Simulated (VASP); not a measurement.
# Li16Te8O23 (a cell with a defect) in VASP: single point with PBEsol

Aim: the single point of Li16Te8O23 (a cell with a defect) with PBEsol.

All numbers are computed with VASP 6.6.1; they aren't measurements. Logs are shortened: lines on timing, memory, paths and dates and some standing lists are left out, and cuts for length are marked.

### 1 The cell of the first run

The cell holds a defect, 47 atoms: a = 10.792 Å, b = 10.792 Å, c = 12.982 Å, α = 92.29°, β = 92.29°, γ = 123.51°.

### 2 Single point, PBEsol, collinear spin

INCAR

```
SYSTEM = Li16Te8O23
  PREC = Accurate
  ENCUT = 520
  EDIFF = 1E-7
  ISMEAR = -1
  SIGMA = 0.01
  LREAL = Auto
  LASPH = .TRUE.
  NELM = 150
  ALGO = Normal
  ISIF = 2
  LWAVE = .FALSE.
  LCHARG = .FALSE.
  ISPIN = 2
  MAGMOM = 0 0 0 0 0 0 0 0 0 0 0 0 0 0 0 0 0 0 0 0 0 0 0.08 0 0 0.13 0 0 0 0 0 0 0 0 0 0 0 0 0 0 0 0 0.07 0.12 0 0.12 0
  LORBIT = 11
  NUPDOWN = 1.0
  GGA = PS
  NBANDS = 150
  NELECT = 233.0
```

KPOINTS

```
regular mesh
0
G
  1 1 1
  0 0 0
```

POSCAR

```
Li16Te8O23
1.0
    5.1067502700     -9.5069718900     -0.0055815400
    5.1067502700      9.5069718900     -0.0055815400
   -1.0816704800      0.0000000000     12.9371178000
Li Te O
16 8 23
Direct
    0.2335616038      0.0733188967      0.0957372987
    0.0299395894      0.1910684789      0.1027086727
    0.4815734031      0.2970841999      0.9001777344
    0.3166595241      0.4849237095      0.8840908236
    0.1607332505      0.5325012914      0.0651093446
    0.0292869762      0.6858012768      0.0934693412
    0.4781574201      0.8167500075      0.9419529512
    0.3220001414      0.9703144217      0.9314813431
    0.6812541168      0.0236522444      0.0819250813
    0.5223320200      0.1639956389      0.0589380526
    0.9804202196      0.3148602742      0.9417804797
    0.8214802524      0.4739407224      0.9508689328
    0.6354298077      0.4692107674      0.0930187059
    0.5392471371      0.6923042860      0.0918400437
    1.0035362866      0.8326354774      0.9549883218
    0.8349604896      0.9866541874      0.9532415837
    0.3422409872      0.3875637326      0.0468270537
    0.1263627263      0.1242202841      0.8420915226
    0.3725396866      0.8671519236      0.1790035349
    0.1248387620      0.6304482509      0.8424347270
    0.8635094512      0.3647422132      0.1823412889
    0.6547212394      0.1259612525      0.8339200304
    0.8841791056      0.8710644764      0.1875658291
    0.6534195844      0.6444579154      0.8540072498
    0.3119610382      0.3099520580      0.8474779860
    0.2187643048      0.2384514348      0.1678524441
    0.4400412738      0.2743477914      0.0398233159
    0.1764313870      0.0216847382      0.9288953998
    0.0273366052      0.1678203245      0.9393018154
    0.3134581884      0.8044525668      0.8660298566
    0.1906728049      0.6841071055      0.1534767610
    0.4941633865      0.8348015061      0.0972268168
    0.1622080457      0.5065959735      0.9177425746
    0.3436720024      0.9782505890      0.0863507497
    0.0179925368      0.6619628026      0.9391296288
    0.8234423268      0.3157439271      0.8747386196
    0.6839711690      0.1858187374      0.1430050835
    0.9881505810      0.3455703995      0.0944017741
    0.6736212701      0.0072872257      0.9281584821
    0.8327644212      0.4946313977      0.1089061460
    0.5140396751      0.1422749715      0.9010457019
    0.8313459429      0.8212769604      0.9016355914
    0.4395542646      0.4790739900      0.1708988689
    1.0267230679      0.8680111353      0.1131480006
    0.6648389531      0.5086487670      0.9316562768
    0.8454055775      0.9928808640      0.1125345587
    0.5163409580      0.6562453616      0.9335946671
```

Potentials or basis: VASP PAW PBE potentials, release 64 (Li_sv, Te, O).

Launch:

```sh
cat potpaw_PBE.64/Li_sv/POTCAR potpaw_PBE.64/Te/POTCAR potpaw_PBE.64/O/POTCAR > POTCAR
mpirun -np 1 vasp_gam > vasp.out
```

OUTCAR:

```text
SYSTEM = Li16Te8O23
   PREC = Accurate
   ENCUT = 520
   EDIFF = 1E-7
   ISMEAR = -1
   LREAL = Auto
   LASPH = .TRUE.
   NELM = 150
   ISIF = 2
   ISPIN = 2
   LORBIT = 11
   NUPDOWN = 1.0
   GGA = PS
   NELECT = 233.0

 ion  position               nearest neighbor table
   1  0.234  0.073  0.096-  34 1.96  26 2.07  44 2.14  28 2.19  27 2.26  17 3.02
   2  0.030  0.191  0.103-  26 1.95  38 1.96  46 1.97  29 2.12  17 2.97
   3  0.482  0.297  0.900-  27 1.88  41 1.89  25 2.01  45 2.04  17 2.92
   4  0.317  0.485  0.884-  33 1.87  25 1.90  47 1.97  17 2.47  24 3.10
   5  0.161  0.533  0.065-  31 1.83  38 1.91  33 1.92  11 2.50  17 3.12
   6  0.029  0.686  0.093-  31 1.89  44 1.99  35 2.00  40 2.01  15 2.55
   7  0.478  0.817  0.942-  30 1.93  47 1.99  39 1.99  32 2.01
   8  0.322  0.970  0.931-  30 1.90  28 1.93  41 1.94  34 2.01  10 2.50
   9  0.681  0.024  0.082-  37 1.88  32 1.95  39 1.99  46 2.00  16 2.57  19 3.14
  10  0.522  0.164  0.059-  27 1.86  37 1.91  34 1.93  41 2.05   8 2.50
  11  0.980  0.315  0.942-  36 1.88  29 1.91  33 1.96  38 1.99   5 2.50
  12  0.821  0.474  0.951-  45 1.93  36 1.95  35 1.98  40 2.05
  13  0.635  0.469  0.093-  40 1.99  27 2.05  45 2.16  17 2.81
  14  0.539  0.692  0.092-  32 1.85  47 2.05  43 2.25  17 2.78
  15  0.004  0.833  0.955-  42 1.89  28 1.91  35 1.94  44 2.05   6 2.55  18 3.12
  16  0.835  0.987  0.953-  42 1.86  39 1.89  29 1.93  46 2.06   9 2.57  18 3.09
  17  0.342  0.388  0.047-  43 1.81  27 2.01  26 2.20   4 2.47  25 2.64  14 2.78  13 2.81   3 2.92
                             2 2.97   1 3.02   5 3.12  18 3.49
  18  0.126  0.124  0.842-  28 1.87  29 1.89  25 1.89  16 3.09  15 3.12  17 3.49
  19  0.373  0.867  0.179-  31 1.87  34 1.87  32 1.89   9 3.14
  20  0.125  0.630  0.842-  30 1.86  35 1.88  33 1.89
  21  0.864  0.365  0.182-  37 1.86  38 1.89  40 1.89
  22  0.655  0.126  0.834-  41 1.87  36 1.87  39 1.89
  23  0.884  0.871  0.188-  44 1.86  46 1.88
  24  0.653  0.644  0.854-  42 1.86  45 1.87  47 1.90   4 3.10
  25  0.312  0.310  0.847-  18 1.89   4 1.90   3 2.01  17 2.64
  26  0.219  0.238  0.168-   2 1.95   1 2.07  17 2.20
  27  0.440  0.274  0.040-  10 1.86   3 1.88  17 2.01  13 2.05   1 2.26
  28  0.176  0.022  0.929-  18 1.87  15 1.91   8 1.93   1 2.19
  29  0.027  0.168  0.939-  18 1.89  11 1.91  16 1.93   2 2.12
  30  0.313  0.804  0.866-  20 1.86   8 1.90   7 1.93
  31  0.191  0.684  0.153-   5 1.83  19 1.87   6 1.89
  32  0.494  0.835  0.097-  14 1.85  19 1.89   9 1.95   7 2.01
  33  0.162  0.507  0.918-   4 1.87  20 1.89   5 1.92  11 1.96
  34  0.344  0.978  0.086-  19 1.87  10 1.93   1 1.96   8 2.01
  35  0.018  0.662  0.939-  20 1.88  15 1.94  12 1.98   6 2.00
  36  0.823  0.316  0.875-  22 1.87  11 1.88  12 1.95
  37  0.684  0.186  0.143-  21 1.86   9 1.88  10 1.91
  38  0.988  0.346  0.094-  21 1.89   5 1.91   2 1.96  11 1.99
  39  0.674  0.007  0.928-  22 1.89  16 1.89   9 1.99   7 1.99
  40  0.833  0.495  0.109-  21 1.89  13 1.99   6 2.01  12 2.05
  41  0.514  0.142  0.901-  22 1.87   3 1.89   8 1.94  10 2.05
  42  0.831  0.821  0.902-  16 1.86  24 1.86  15 1.89
  43  0.440  0.479  0.171-  17 1.81  14 2.25
  44  0.027  0.868  0.113-  23 1.86   6 1.99  15 2.05   1 2.14
  45  0.665  0.509  0.932-  24 1.87  12 1.93   3 2.04  13 2.16
  46  0.845  0.993  0.113-  23 1.88   2 1.97   9 2.00  16 2.06
  47  0.516  0.656  0.934-  24 1.90   4 1.97   7 1.99  14 2.05

  LATTYP: Found a base centered monoclinic cell.
 ALAT       =    10.2135066405
 B/A-ratio  =     1.8616469788
 C/A-ratio  =     1.2710872630
 COS(beta)  =    -0.0844082538

  Lattice vectors:

 A1 = (   5.1067502700,  -9.5069718900,  -0.0055815400)
 A2 = (   5.1067502700,   9.5069718900,  -0.0055815400)
 A3 = (  -1.0816704800,   0.0000000000,  12.9371178000)

Analysis of symmetry for initial positions (statically):
=====================================================================
 Subroutine PRICEL returns:
 Original cell was already a primitive cell.

 Routine SETGRP: Setting up the symmetry group for a
 base centered monoclinic supercell.

 Subroutine GETGRP returns: Found  1 space group operations
 (whereof  1 operations were pure point group operations)
 out of a pool of  4 trial point group operations.

The static configuration has the point symmetry C_1 .

Analysis of symmetry for dynamics (positions and initial velocities):
=====================================================================
 Subroutine PRICEL returns:
 Original cell was already a primitive cell.

 Routine SETGRP: Setting up the symmetry group for a
 base centered monoclinic supercell.

 Subroutine GETGRP returns: Found  1 space group operations
[... 173 lines left out ...]
 SYSTEM =  Li16Te8O23
   PREC   = accura    normal or accurate (medium, high low for compatibility)
   ISTART =      0    job   : 0-new  1-cont  2-samecut
   ICHARG =      2    charge: 1-file 2-atom 10-const
   ISPIN  =      2    spin polarized calculation?
   LNONCOLLINEAR =      F non collinear calculations
   LSORBIT =      F    spin-orbit coupling
   LASPH  =      T    aspherical Exc in radial PAW
   ENCUT  =  520.0 eV  38.22 Ry    6.18 a.u.  20.07 20.07 24.14*2*pi/ulx,y,z
   NELM   =    150;   NELMIN=  2; NELMDL= -5     # of ELM steps
   EDIFF  = 0.1E-06   stopping-criterion for ELM
   LREAL  =      T    real-space projection
   EDIFFG = 0.1E-05   stopping-criterion for IOM
   NSW    =      0    number of steps for IOM
   IBRION =     -1    ionic relax: 0-MD 1-quasi-New 2-CG
   NFREE  =      0    steps in history (QN), initial steepest desc. (CG)
   ISIF   =      2    stress and relaxation
   ISYM   =      2    0-nonsym 1-usesym 2-fastsym
   POTIM  = 0.5000    time-step for ionic-motion
   TEBEG  =    0.0;   TEEND  =   0.0 temperature during run
   PSTRESS=    0.0 pullay stress
   NELECT =     233.0000    total number of electrons
   NUPDOWN=       1.0000    fix difference up-down
   EMIN   =  10.00;   EMAX   =-10.00  energy-range for DOS
   EFERMI =   0.00;   METHOD = LEGACY
   ISMEAR =    -1;   SIGMA  =   0.01  broadening in eV -4-tet -1-fermi 0-gaus
   EFERMI_NEDOS =   21; number of points for ismear=-14 and -15
   IALGO  =     38    algorithm
   IMIX   =      4    mixing-type and parameters
     AMIX     =   0.40;   BMIX     =  1.00
     AMIX_MAG =   1.60;   BMIX_MAG =  1.00
  volume/ion in A,a.u.               =      26.72       180.35
  Fermi-wavevector in a.u.,A,eV,Ry     =   0.933660  1.764361 11.860475  0.871720
  Thomas-Fermi vector in A             =   2.060384
   LORBIT       =     11    0 simple, 1 ext, 2 COOP (PROOUT), +10 PAW based schemes
   GGA     = PS    functional components
   LHFCALC =     F    Hartree Fock is set to
   AEXX    =    0.0000 exact exchange contribution
   IVDW    =     0    specifies the selected vdW correction
   LEPSILON=     F    determine dielectric tensor
   LRPA    =     F    only Hartree local field effects (RPA)
 spin polarized calculation
  energy-cutoff  :      520.00
  volume of cell :     1256.07
 maximum number of plane-waves:     16883
   NGX = 41   NGY = 41   NGZ = 49

 number of electron     233.0000011 magnetization       1.0000019

 Free energy of the ion-electron system (eV)
  ---------------------------------------------------
  ext. energy  EPLUGINS =         0.00000000
  ---------------------------------------------------
  free energy    TOTEN  =      -251.05497577 eV

  energy without entropy =     -251.05497577  energy(sigma->0) =     -251.05497577

 E-fermi :  -0.4862     XC(G=0):  -5.3686

 val. band max:       -0.7597758639   @ k =   0.0000   0.0000   0.0000
 cond. band min:      -0.2393730521   @ k =   0.0000   0.0000   0.0000
 fundamental gap:      0.5204028118
 Fermi energy:        -0.5502928963

 spin component 1

 k-point     1 :       0.0000    0.0000    0.0000
  band No.  band energies     occupation
      1     -45.1806      1.00000
      2     -45.0516      1.00000
      3     -44.8971      1.00000
      4     -44.3790      1.00000
      5     -44.0605      1.00000
      6     -43.9073      1.00000
[... 120 lines left out ...]
    127       2.5425      0.00000
    128       2.6302      0.00000
 Fermi energy:        -0.4862328239

 spin component 2

 k-point     1 :       0.0000    0.0000    0.0000
  band No.  band energies     occupation
      1     -45.1796      1.00000
      2     -45.0517      1.00000
      3     -44.8972      1.00000
      4     -44.3790      1.00000
      5     -44.0605      1.00000
      6     -43.9073      1.00000
[... 120 lines left out ...]
    127       2.5433      0.00000
    128       2.6461      0.00000
 [bands above 128 left out]

------------------------ aborting loop because EDIFF is reached ----------------------------------------

  FORCE on cell =-STRESS in cart. coord.  units (eV):
  Direction    XX          YY          ZZ          XY          YZ          ZX
  --------------------------------------------------------------------------------------
  -------------------------------------------------------------------------------------
  Total       -1.0233924     -3.7483110     -5.7501102     -0.4032012      1.9221485      6.6885161
  in kB       -1.3053835     -4.7811408     -7.3345264     -0.5143014      2.4517877      8.5315058
  external PRESSURE =      -4.4736836 kB  Pullay stress =       0.0000000 kB

 VOLUME and BASIS-vectors are now :
 -----------------------------------------------------------------------------
  energy-cutoff  :      520.00
  volume of cell :     1256.07
      direct lattice vectors                 reciprocal lattice vectors
     5.106750270 -9.506971890 -0.005581540     0.097918572 -0.052592982  0.008186957
     5.106750270  9.506971890 -0.005581540     0.097918572  0.052592982  0.008186957
    -1.081670480  0.000000000 12.937117800     0.000084491  0.000000000  0.077304034

 POSITION                                       TOTAL-FORCE (eV/Angst)
 -----------------------------------------------------------------------------------
      1.46361     -1.52342      1.23685         0.115678      0.252713      0.113072
      1.01754      1.53185      1.32752         0.004013     -0.205801      0.336817
      3.00271     -1.75393     11.64136         0.020848     -0.170354     -0.033850
      3.13719      1.59968     11.43311         0.224229      0.515446     -0.824299
      3.46975      3.53439      0.83846        -0.060965      0.116432      0.179439
      3.55067      6.24146      1.20523         0.041263      0.188435      0.067651
[... 39 lines left out ...]
      9.26594      1.40204      1.44561        -0.010505      0.372099     -0.360411
      4.97826      1.33007     12.07148        -0.236589      0.105772      0.222792
 -----------------------------------------------------------------------------------
    total drift:                                0.011115      0.016284     -0.037908

  FREE ENERGIE OF THE ION-ELECTRON SYSTEM (eV)
  ---------------------------------------------------
  free  energy   TOTEN  =      -251.0549757659 eV

  energy  without entropy=     -251.0549757659  energy(sigma->0) =     -251.05497577

 total charge

# of ion       s       p       d       tot
------------------------------------------
    1        2.016   0.052   0.000   2.068
    2        2.024   0.068   0.000   2.092
    3        2.028   0.075   0.000   2.103
    4        2.031   0.082   0.000   2.113
    5        2.030   0.075   0.000   2.105
    6        2.025   0.067   0.000   2.092
[... 39 lines left out ...]
   46        1.566   3.439   0.000   5.005
   47        1.568   3.452   0.000   5.020
--------------------------------------------------
tot         79.606  93.744   2.071 175.421

 magnetization (x)

# of ion       s       p       d       tot
------------------------------------------
    1        0.001   0.001   0.000   0.001
    2        0.001   0.000   0.000   0.002
    3       -0.000   0.000   0.000   0.000
    4       -0.000  -0.000   0.000  -0.000
    5        0.000  -0.000   0.000   0.000
    6        0.000   0.000   0.000   0.000
[... 39 lines left out ...]
   46        0.001   0.101   0.000   0.103
   47       -0.000  -0.001   0.000  -0.001
--------------------------------------------------
tot          0.011   0.630   0.006   0.648
```

Run time: 33 min. Hardware: 1 thread of AMD EPYC 7R13 (Zen 3), shared host; peak memory 1.6 GiB.

What came out:

* Free energy: -251.0550 eV
* Largest force: 7.205 eV/Å
* Net moment: 1.00 μB per cell
* Site moments: Li +0.00, -0.00 (each value once); Te -0.01, -0.00, +0.00, +0.28 (each value once); O -0.00, +0.11, +0.00, +0.06, +0.10 (each value once) μB
* Valence electrons inside the program's atomic spheres: Li 2.07, 2.09, 2.10, 2.11, 2.06, 2.08 (each value once); Te 3.31, 3.33, 3.34, 3.32, 3.35 (each value once); O 5.01, 4.84, 4.99, 5.02, 5.03, 5.05, 5.04, 4.95, 5.00 (each value once)

Forces on the atoms (eV/Å):
```
Li   0.116  0.253  0.113
Li   0.004 -0.206  0.337
Li   0.021 -0.170 -0.034
Li   0.224  0.515 -0.824
Li  -0.061  0.116  0.179
Li   0.041  0.188  0.068
Li   0.055  0.082  0.035
Li   0.029  0.040  0.056
Li   0.093 -0.179  0.071
Li   0.037 -0.070  0.003
Li  -0.073  0.060  0.055
Li   0.001 -0.024  0.073
Li  -0.084 -0.270  0.004
Li   0.092  0.017  0.318
Li  -0.016  0.026  0.236
Li  -0.016 -0.004  0.246
Te  -4.645 -3.791  3.996
Te  -0.513 -0.231 -0.009
Te   0.029  0.185  0.132
Te  -0.069  0.205 -0.188
Te   0.107 -0.099  0.113
Te   0.005  0.016  0.042
Te   0.065  0.097  0.221
Te   0.388 -0.255 -0.197
O    0.195  0.058 -0.108
O   -0.016  0.760 -3.338
O    0.797  2.322 -0.120
O   -0.081  0.157 -0.437
O    0.170 -0.062 -0.268
O    0.078 -0.052  0.008
O   -0.033 -0.038 -0.024
O   -0.149 -0.242 -0.084
O   -0.002 -0.292  0.117
O    0.079 -0.021 -0.027
O   -0.016 -0.053 -0.077
O   -0.022  0.016 -0.052
O   -0.144  0.098 -0.050
O    0.061  0.035 -0.138
O   -0.028  0.060 -0.110
O   -0.097  0.058 -0.089
O    0.042 -0.097 -0.091
O   -0.176  0.002 -0.181
O    4.054  0.589  0.490
O   -0.126 -0.371 -0.336
O   -0.167  0.096  0.009
O   -0.011  0.372 -0.360
O   -0.237  0.106  0.223
```

Caveat: the k points lie up to 0.70 Å⁻¹ apart; the cell carries a net charge on a neutralising background, which shifts energy and pressure; the cell is charged against a uniform background, so pressure and absolute levels hang on convention; the cutoff is under 1.25 times the usual one of these potentials, so pressure, stress and relaxed cells hold a basis-set (Pulay) error; the PAW data sets were made with another functional, which shifts forces and pressure a little; spin-orbit coupling is left out, which moves the levels of the heavy elements; the total moment is fixed, so each spin has its own Fermi level and the state may be an excited one.
